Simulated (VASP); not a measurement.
# Na3Hg (P6_3/mmc) in VASP: further runs

Runs on Na3Hg. Level: PBEsol. Tasks: single point.

Everything below comes from runs of VASP 6.6.1. Logs are shortened: lines on timing, memory, paths and dates and some standing lists are left out, and cuts for length are marked.

**1. The cell of the first run**

It takes space group P6_3/mmc (No. 194, hexagonal). Conventional cell: a = 6.929 Å, b = 6.929 Å, c = 5.443 Å, α = 90.00°, β = 90.00°, γ = 120.00°. Na (site symmetry mm2) has 8 Na at 3.29 to 3.64 Å and 4 Hg at 3.32 to 3.47 Å within 4.3 Å. Within 4.4 Å of Hg (site symmetry -6m2) lie 12 Na at 3.32 to 3.47 Å.

**2. Single point, PBEsol**

File INCAR:

```
PREC = Accurate ; ENCUT = 520
EDIFF = 1E-7 ; ISMEAR = -1
SIGMA = 0.1 ; LREAL = False
LASPH = True ; NELM = 60
ALGO = Normal ; ISIF = 2
LWAVE = False ; LCHARG = False
GGA = PS ; NBANDS = 43
```

File KPOINTS:

```
regular mesh
0
Gamma
  5 5 5
```

File POSCAR:

```
Na3Hg
1.0
    6.9286822300      0.0000000000      0.0000000000
   -3.4643411200      6.0004148300      0.0000000000
    0.0000000000      0.0000000000      5.4425884100
Na Hg
6 2
Direct
    0.3503951800      0.1751975900      0.7500000000
    0.8248024100      0.1751975900      0.7500000000
    0.8248024100      0.6496048200      0.7500000000
    0.6496048200      0.8248024100      0.2500000000
    0.1751975900      0.8248024100      0.2500000000
    0.1751975900      0.3503951800      0.2500000000
    0.6666666667      0.3333333333      0.2500000000
    0.3333333333      0.6666666667      0.7500000000
```

Potentials or basis: VASP PAW PBE potentials, release 64 (Na_pv, Hg).

Launch:

```
$ cat potpaw_PBE.64/Na_pv/POTCAR potpaw_PBE.64/Hg/POTCAR > POTCAR
$ mpirun -np 1 vasp_std > vasp.out
```

OUTCAR:

```text
PREC = Accurate
   ENCUT = 520
   EDIFF = 1E-7
   ISMEAR = -1
   LREAL = False
   LASPH = True
   NELM = 60
   ISIF = 2
   GGA = PS

 ion  position               nearest neighbor table
   1  0.350  0.175  0.750-   7 3.32   7 3.32
   2  0.825  0.175  0.750-   7 3.32   7 3.32
   3  0.825  0.650  0.750-   7 3.32   7 3.32
   4  0.650  0.825  0.250-   8 3.32   8 3.32
   5  0.175  0.825  0.250-   8 3.32   8 3.32
   6  0.175  0.350  0.250-   8 3.32   8 3.32
   7  0.667  0.333  0.250-   1 3.32   1 3.32   2 3.32   2 3.32   3 3.32   3 3.32
   8  0.333  0.667  0.750-   4 3.32   4 3.32   5 3.32   5 3.32   6 3.32   6 3.32

  LATTYP: Found a hexagonal cell.
 ALAT       =     6.9286822300
 C/A-ratio  =     0.7855156622

  Lattice vectors:

 A1 = (   6.9286822300,   0.0000000000,   0.0000000000)
 A2 = (  -3.4643411200,   6.0004148300,   0.0000000000)
 A3 = (   0.0000000000,   0.0000000000,   5.4425884100)

Analysis of symmetry for initial positions (statically):
=====================================================================
 Subroutine PRICEL returns:
 Original cell was already a primitive cell.

 Routine SETGRP: Setting up the symmetry group for a
 hexagonal supercell.

 Subroutine GETGRP returns: Found 24 space group operations
 (whereof 12 operations were pure point group operations)
 out of a pool of 24 trial point group operations.

The static configuration has the point symmetry D_3d.
 The point group associated with its full space group is D_6h.

Analysis of symmetry for dynamics (positions and initial velocities):
=====================================================================
 Subroutine PRICEL returns:
 Original cell was already a primitive cell.

 Routine SETGRP: Setting up the symmetry group for a
 hexagonal supercell.

 Subroutine GETGRP returns: Found 24 space group operations
 (whereof 12 operations were pure point group operations)
 out of a pool of 24 trial point group operations.

The dynamic configuration has the point symmetry D_3d.
 The point group associated with its full space group is D_6h.

 Subroutine INISYM returns: Found 24 space group operations
 (whereof 12 operations are pure point group operations),
 and found     1 'primitive' translations

----------------------------------------------------------------------------------------

[... 96 lines left out ...]
   EDIFFG = 0.1E-05   stopping-criterion for IOM
   NSW    =      0    number of steps for IOM
   IBRION =     -1    ionic relax: 0-MD 1-quasi-New 2-CG
   NFREE  =      0    steps in history (QN), initial steepest desc. (CG)
   ISIF   =      2    stress and relaxation
   ISYM   =      2    0-nonsym 1-usesym 2-fastsym
   POTIM  = 0.5000    time-step for ionic-motion
   TEBEG  =    0.0;   TEEND  =   0.0 temperature during run
   PSTRESS=    0.0 pullay stress
   NELECT =      66.0000    total number of electrons
   NUPDOWN=      -1.0000    fix difference up-down
   EMIN   =  10.00;   EMAX   =-10.00  energy-range for DOS
   EFERMI =   0.00;   METHOD = LEGACY
   ISMEAR =    -1;   SIGMA  =   0.10  broadening in eV -4-tet -1-fermi 0-gaus
   EFERMI_NEDOS =   21; number of points for ismear=-14 and -15
   IALGO  =     38    algorithm
   IMIX   =      4    mixing-type and parameters
     AMIX     =   0.40;   BMIX     =  1.00
     AMIX_MAG =   1.60;   BMIX_MAG =  1.00
  volume/ion in A,a.u.               =      28.28       190.87
  Fermi-wavevector in a.u.,A,eV,Ry     =   1.085701  2.051678 16.037829  1.178747
  Thomas-Fermi vector in A             =   2.221821
   LORBIT       =      0    0 simple, 1 ext, 2 COOP (PROOUT), +10 PAW based schemes
   GGA     = PS    functional components
   LHFCALC =     F    Hartree Fock is set to
   AEXX    =    0.0000 exact exchange contribution
   IVDW    =     0    specifies the selected vdW correction
   LEPSILON=     F    determine dielectric tensor
   LRPA    =     F    only Hartree local field effects (RPA)
 non-spin polarized calculation
  energy-cutoff  :      520.00
  volume of cell :      226.28
 maximum number of plane-waves:      6116
 NGX is ok and might be reduce to    54
   NGX = 25   NGY = 25   NGZ = 21

 number of electron      65.9999937 magnetization

 Free energy of the ion-electron system (eV)
  ---------------------------------------------------
  ext. energy  EPLUGINS =         0.00000000
  ---------------------------------------------------
  free energy    TOTEN  =       -10.70342503 eV

  energy without entropy =      -10.60434589  energy(sigma->0) =      -10.65388546

 E-fermi :   1.1782     XC(G=0):  -7.9364

 val. band max:        1.1085790770   @ k =   0.2000   0.2000   0.2000
 cond. band min:       1.2021475261   @ k =   0.2000   0.2000   0.4000
 fundamental gap:      0.0935684491
 Fermi energy:         1.1781797782

 k-point     1 :       0.0000    0.0000    0.0000
  band No.  band energies     occupation
      1     -23.3861      2.00000
      2     -23.3716      2.00000
      3     -23.3593      2.00000
      4     -23.3419      2.00000
      5     -23.3419      2.00000
      6     -23.3391      2.00000
[... 679 lines left out ...]
     42       6.6655      0.00000
     43       6.8856      0.00000

------------------------ aborting loop because EDIFF is reached ----------------------------------------

  FORCE on cell =-STRESS in cart. coord.  units (eV):
  Direction    XX          YY          ZZ          XY          YZ          ZX
  --------------------------------------------------------------------------------------
  -------------------------------------------------------------------------------------
  Total       -0.3910742     -0.3910742     -0.0978328      0.0000000      0.0000000      0.0000000
  in kB       -2.7690599     -2.7690599     -0.6927196      0.0000000      0.0000000      0.0000000
  external PRESSURE =      -2.0769465 kB  Pullay stress =       0.0000000 kB

 VOLUME and BASIS-vectors are now :
 -----------------------------------------------------------------------------
  energy-cutoff  :      520.00
  volume of cell :      226.28
      direct lattice vectors                 reciprocal lattice vectors
     6.928682230  0.000000000  0.000000000     0.144327589  0.083327572  0.000000000
    -3.464341120  6.000414830  0.000000000     0.000000000  0.166655144  0.000000000
     0.000000000  0.000000000  5.442588410     0.000000000  0.000000000  0.183736106

 POSITION                                       TOTAL-FORCE (eV/Angst)
 -----------------------------------------------------------------------------------
      1.82083      1.05126      4.08194        -0.006543     -0.003777     -0.000000
      5.10785      1.05126      4.08194         0.006543     -0.003777     -0.000000
      3.46434      3.89790      4.08194        -0.000000      0.007555      0.000000
      1.64351      4.94916      1.36065         0.006543      0.003777     -0.000000
     -1.64351      4.94916      1.36065        -0.006543      0.003777     -0.000000
     -0.00000      2.10252      1.36065         0.000000     -0.007555     -0.000000
      3.46434      2.00014      1.36065        -0.000000      0.000000      0.000000
     -0.00000      4.00028      4.08194         0.000000     -0.000000     -0.000000
 -----------------------------------------------------------------------------------
    total drift:                               -0.000000      0.000000      0.000000

  FREE ENERGIE OF THE ION-ELECTRON SYSTEM (eV)
  ---------------------------------------------------
  free  energy   TOTEN  =       -10.7034250295 eV

  energy  without entropy=      -10.6043458917  energy(sigma->0) =      -10.65388546
```

OSZICAR:

```text
N       E                     dE             d eps       ncg     rms          rms(c)
DAV:   1     0.677817434552E+03    0.67782E+03   -0.33139E+04  1290   0.164E+03
DAV:   2     0.405381198895E+02   -0.63728E+03   -0.61727E+03  1290   0.465E+02
DAV:   3    -0.962705959311E+01   -0.50165E+02   -0.49162E+02  1453   0.147E+02
DAV:   4    -0.109417712015E+02   -0.13147E+01   -0.13086E+01  1411   0.238E+01
DAV:   5    -0.109639693135E+02   -0.22198E-01   -0.22192E-01  1462   0.335E+00    0.298E+00
DAV:   6    -0.107243302178E+02    0.23964E+00   -0.80282E-01  1418   0.432E+00    0.131E+00
DAV:   7    -0.107088113307E+02    0.15519E-01   -0.35866E-02  1378   0.104E+00    0.955E-01
DAV:   8    -0.107034491607E+02    0.53622E-02   -0.84083E-03  1464   0.580E-01    0.807E-02
DAV:   9    -0.107034137167E+02    0.35444E-04   -0.86009E-04  1410   0.211E-01    0.398E-02
DAV:  10    -0.107034262944E+02   -0.12578E-04   -0.75939E-05  1437   0.711E-02    0.201E-02
DAV:  11    -0.107034251309E+02    0.11635E-05   -0.29552E-06  1445   0.126E-02    0.765E-03
DAV:  12    -0.107034251203E+02    0.10620E-07   -0.12867E-06  1536   0.859E-03    0.841E-04
DAV:  13    -0.107034250295E+02    0.90768E-07   -0.69163E-08   753   0.261E-03
   1 F= -.10703425E+02 E0= -.10653885E+02  d E =-.990791E-01
```

stdout:

```text
POSCAR found type information on POSCAR NaHg
 POSCAR found :  2 types and       8 ions
 scaLAPACK will be used
 -----------------------------------------------------------------------------
|                                                                             |
|                                                                             |
|     You enforced a specific xc type in the INCAR file but a different       |
|     I HOPE YOU KNOW WHAT YOU ARE DOING!                                     |
|                                                                             |
 -----------------------------------------------------------------------------

 LDA part: xc-table for (Slater+PW92), standard interpolation
 POSCAR, INCAR and KPOINTS ok, starting setup
 FFT: planning ... GRIDC
 FFT: planning ... GRID_SOFT
 FFT: planning ... GRID
 WAVECAR not read
 entering main loop
```

It took 3.6 min on 1 thread of Intel Xeon 8259CL, shared host; peak memory 0.39 GiB.

What came out:

```yaml
Free_energy: -10.7034 eV
Pressure: -0.2 GPa
Largest_force: 0.008 eV/Å
Band_gap_on_the_k_mesh: zero (bands 33 and 34 overlap by 0.98 eV)
```

Forces in eV/Å, atoms in the order of the input:
```
Na  -0.007 -0.004  0.000
Na   0.007 -0.004  0.000
Na   0.000  0.008  0.000
Na   0.007  0.004  0.000
Na  -0.007  0.004  0.000
Na   0.000 -0.008  0.000
Hg   0.000  0.000  0.000
Hg   0.000  0.000  0.000
```

Caveat: the PAW data sets were made with another functional, which shifts forces and pressure a little; spin-orbit coupling is left out, which moves the levels of the heavy elements.

**3. Single point, PBEsol**

File INCAR:

```
SYSTEM = Na3Hg
PREC     = Accurate       ! precision mode
ENCUT    = 520            ! plane-wave cutoff, eV
EDIFF    = 1E-6           ! SCF threshold, eV
ISMEAR   = -1             ! smearing method
SIGMA    = 0.1            ! smearing width, eV
LREAL    = .False.        ! projectors in reciprocal space
LASPH    = .True.         ! aspherical terms in the spheres
NELM     = 60             ! most SCF steps
ALGO     = Normal         ! electronic algorithm
ISIF     = 2              ! what is computed and relaxed
LWAVE    = .False.        ! write WAVECAR
LCHARG   = .True.         ! write CHGCAR
GGA      = PS             ! functional
LELF     = .True.         ! ELF
LVHAR    = .True.       
NBANDS   = 43             ! bands
```

File KPOINTS:

```
regular mesh
0
Gamma
  5 5 5
  0 0 0
```

POSCAR is that of step 2.

Potentials or basis: VASP PAW PBE potentials, release 64 (Na_pv, Hg).

Launch:

```
$ cat potpaw_PBE.64/Na_pv/POTCAR potpaw_PBE.64/Hg/POTCAR > POTCAR
$ mpirun -np 1 vasp_std > vasp.out
```

OUTCAR:

```text
SYSTEM = Na3Hg
   PREC = Accurate
   ENCUT = 520
   EDIFF = 1E-6
   ISMEAR = -1
   LREAL = .False.
   LASPH = .True.
   NELM = 60
   ISIF = 2
   GGA = PS

 ion  position               nearest neighbor table
   1  0.350  0.175  0.750-   7 3.32   7 3.32
   2  0.825  0.175  0.750-   7 3.32   7 3.32
   3  0.825  0.650  0.750-   7 3.32   7 3.32
   4  0.650  0.825  0.250-   8 3.32   8 3.32
   5  0.175  0.825  0.250-   8 3.32   8 3.32
   6  0.175  0.350  0.250-   8 3.32   8 3.32
   7  0.667  0.333  0.250-   1 3.32   1 3.32   2 3.32   2 3.32   3 3.32   3 3.32
   8  0.333  0.667  0.750-   4 3.32   4 3.32   5 3.32   5 3.32   6 3.32   6 3.32

  LATTYP: Found a hexagonal cell.
 ALAT       =     6.9286822300
 C/A-ratio  =     0.7855156622

  Lattice vectors:

 A1 = (   6.9286822300,   0.0000000000,   0.0000000000)
 A2 = (  -3.4643411200,   6.0004148300,   0.0000000000)
 A3 = (   0.0000000000,   0.0000000000,   5.4425884100)

Analysis of symmetry for initial positions (statically):
=====================================================================
 Subroutine PRICEL returns:
[... 182 lines left out ...]
 k-point     1 :       0.0000    0.0000    0.0000
  band No.  band energies     occupation
      1     -23.3863      2.00000
      2     -23.3718      2.00000
      3     -23.3594      2.00000
      4     -23.3420      2.00000
      5     -23.3420      2.00000
      6     -23.3393      2.00000
[... 679 lines left out ...]
     42       6.6655      0.00000
     43       6.8856      0.00000

------------------------ aborting loop because EDIFF is reached ----------------------------------------

  FORCE on cell =-STRESS in cart. coord.  units (eV):
  Direction    XX          YY          ZZ          XY          YZ          ZX
  --------------------------------------------------------------------------------------
  -------------------------------------------------------------------------------------
  Total       -0.3807937     -0.3807937     -0.0885015      0.0000000     -0.0000000     -0.0000000
  in kB       -2.6962669     -2.6962669     -0.6266481      0.0000000     -0.0000000     -0.0000000
  external PRESSURE =      -2.0063939 kB  Pullay stress =       0.0000000 kB

 VOLUME and BASIS-vectors are now :
 -----------------------------------------------------------------------------
  energy-cutoff  :      520.00
  volume of cell :      226.28
      direct lattice vectors                 reciprocal lattice vectors
     6.928682230  0.000000000  0.000000000     0.144327589  0.083327572  0.000000000
    -3.464341120  6.000414830  0.000000000     0.000000000  0.166655144  0.000000000
     0.000000000  0.000000000  5.442588410     0.000000000  0.000000000  0.183736106

 POSITION                                       TOTAL-FORCE (eV/Angst)
 -----------------------------------------------------------------------------------
      1.82083      1.05126      4.08194        -0.006378     -0.003682      0.000000
      5.10785      1.05126      4.08194         0.006378     -0.003682      0.000000
      3.46434      3.89790      4.08194        -0.000000      0.007365     -0.000000
      1.64351      4.94916      1.36065         0.006378      0.003682     -0.000000
     -1.64351      4.94916      1.36065        -0.006378      0.003682     -0.000000
     -0.00000      2.10252      1.36065         0.000000     -0.007365      0.000000
      3.46434      2.00014      1.36065        -0.000000     -0.000000      0.000000
     -0.00000      4.00028      4.08194        -0.000000      0.000000      0.000000
 -----------------------------------------------------------------------------------
    total drift:                               -0.000000      0.000000      0.000000

  FREE ENERGIE OF THE ION-ELECTRON SYSTEM (eV)
  ---------------------------------------------------
  free  energy   TOTEN  =       -10.7034251037 eV

  energy  without entropy=      -10.6043448357  energy(sigma->0) =      -10.65388497
```

OSZICAR:

```text
N       E                     dE             d eps       ncg     rms          rms(c)
DAV:   1     0.677817434552E+03    0.67782E+03   -0.33139E+04  1290   0.164E+03
DAV:   2     0.405381198895E+02   -0.63728E+03   -0.61727E+03  1290   0.465E+02
DAV:   3    -0.962705959311E+01   -0.50165E+02   -0.49162E+02  1453   0.147E+02
DAV:   4    -0.109417712015E+02   -0.13147E+01   -0.13086E+01  1411   0.238E+01
DAV:   5    -0.109639693135E+02   -0.22198E-01   -0.22192E-01  1462   0.335E+00    0.298E+00
DAV:   6    -0.107243302178E+02    0.23964E+00   -0.80282E-01  1418   0.432E+00    0.131E+00
DAV:   7    -0.107088113307E+02    0.15519E-01   -0.35866E-02  1378   0.104E+00    0.955E-01
DAV:   8    -0.107034491607E+02    0.53622E-02   -0.84083E-03  1464   0.580E-01    0.807E-02
DAV:   9    -0.107034137167E+02    0.35444E-04   -0.86009E-04  1410   0.211E-01    0.398E-02
DAV:  10    -0.107034262944E+02   -0.12578E-04   -0.75939E-05  1437   0.711E-02    0.201E-02
DAV:  11    -0.107034251191E+02    0.11753E-05   -0.28377E-06  1085   0.126E-02    0.757E-03
DAV:  12    -0.107034251037E+02    0.15440E-07   -0.94622E-07   741   0.830E-03
   1 F= -.10703425E+02 E0= -.10653885E+02  d E =-.990803E-01
```

stdout:

```text
POSCAR found type information on POSCAR NaHg
 POSCAR found :  2 types and       8 ions
 scaLAPACK will be used
 -----------------------------------------------------------------------------
|                                                                             |
|                                                                             |
|     You enforced a specific xc type in the INCAR file but a different       |
|     I HOPE YOU KNOW WHAT YOU ARE DOING!                                     |
|                                                                             |
 -----------------------------------------------------------------------------

 LDA part: xc-table for (Slater+PW92), standard interpolation
 POSCAR, INCAR and KPOINTS ok, starting setup
 FFT: planning ... GRIDC
 FFT: planning ... GRID_SOFT
 FFT: planning ... GRID
 WAVECAR not read
 entering main loop
```

Run time: 3.3 min. Hardware: 1 thread of Intel Xeon 8259CL, shared host; peak memory 0.39 GiB.

Results:

```
Free energy            : -10.7034 eV
Pressure               : -0.2 GPa
Largest force          : 0.007 eV/Å
Band gap on the k mesh : zero (bands 33 and 34 overlap by 0.98 eV)
```

Forces on the atoms (eV/Å):
```
Na  -0.006 -0.004  0.000
Na   0.006 -0.004  0.000
Na   0.000  0.007  0.000
Na   0.006  0.004  0.000
Na  -0.006  0.004  0.000
Na   0.000 -0.007  0.000
Hg   0.000  0.000  0.000
Hg   0.000  0.000  0.000
```

Caveat: the PAW data sets were made with another functional, which shifts forces and pressure a little; spin-orbit coupling is left out, which moves the levels of the heavy elements.
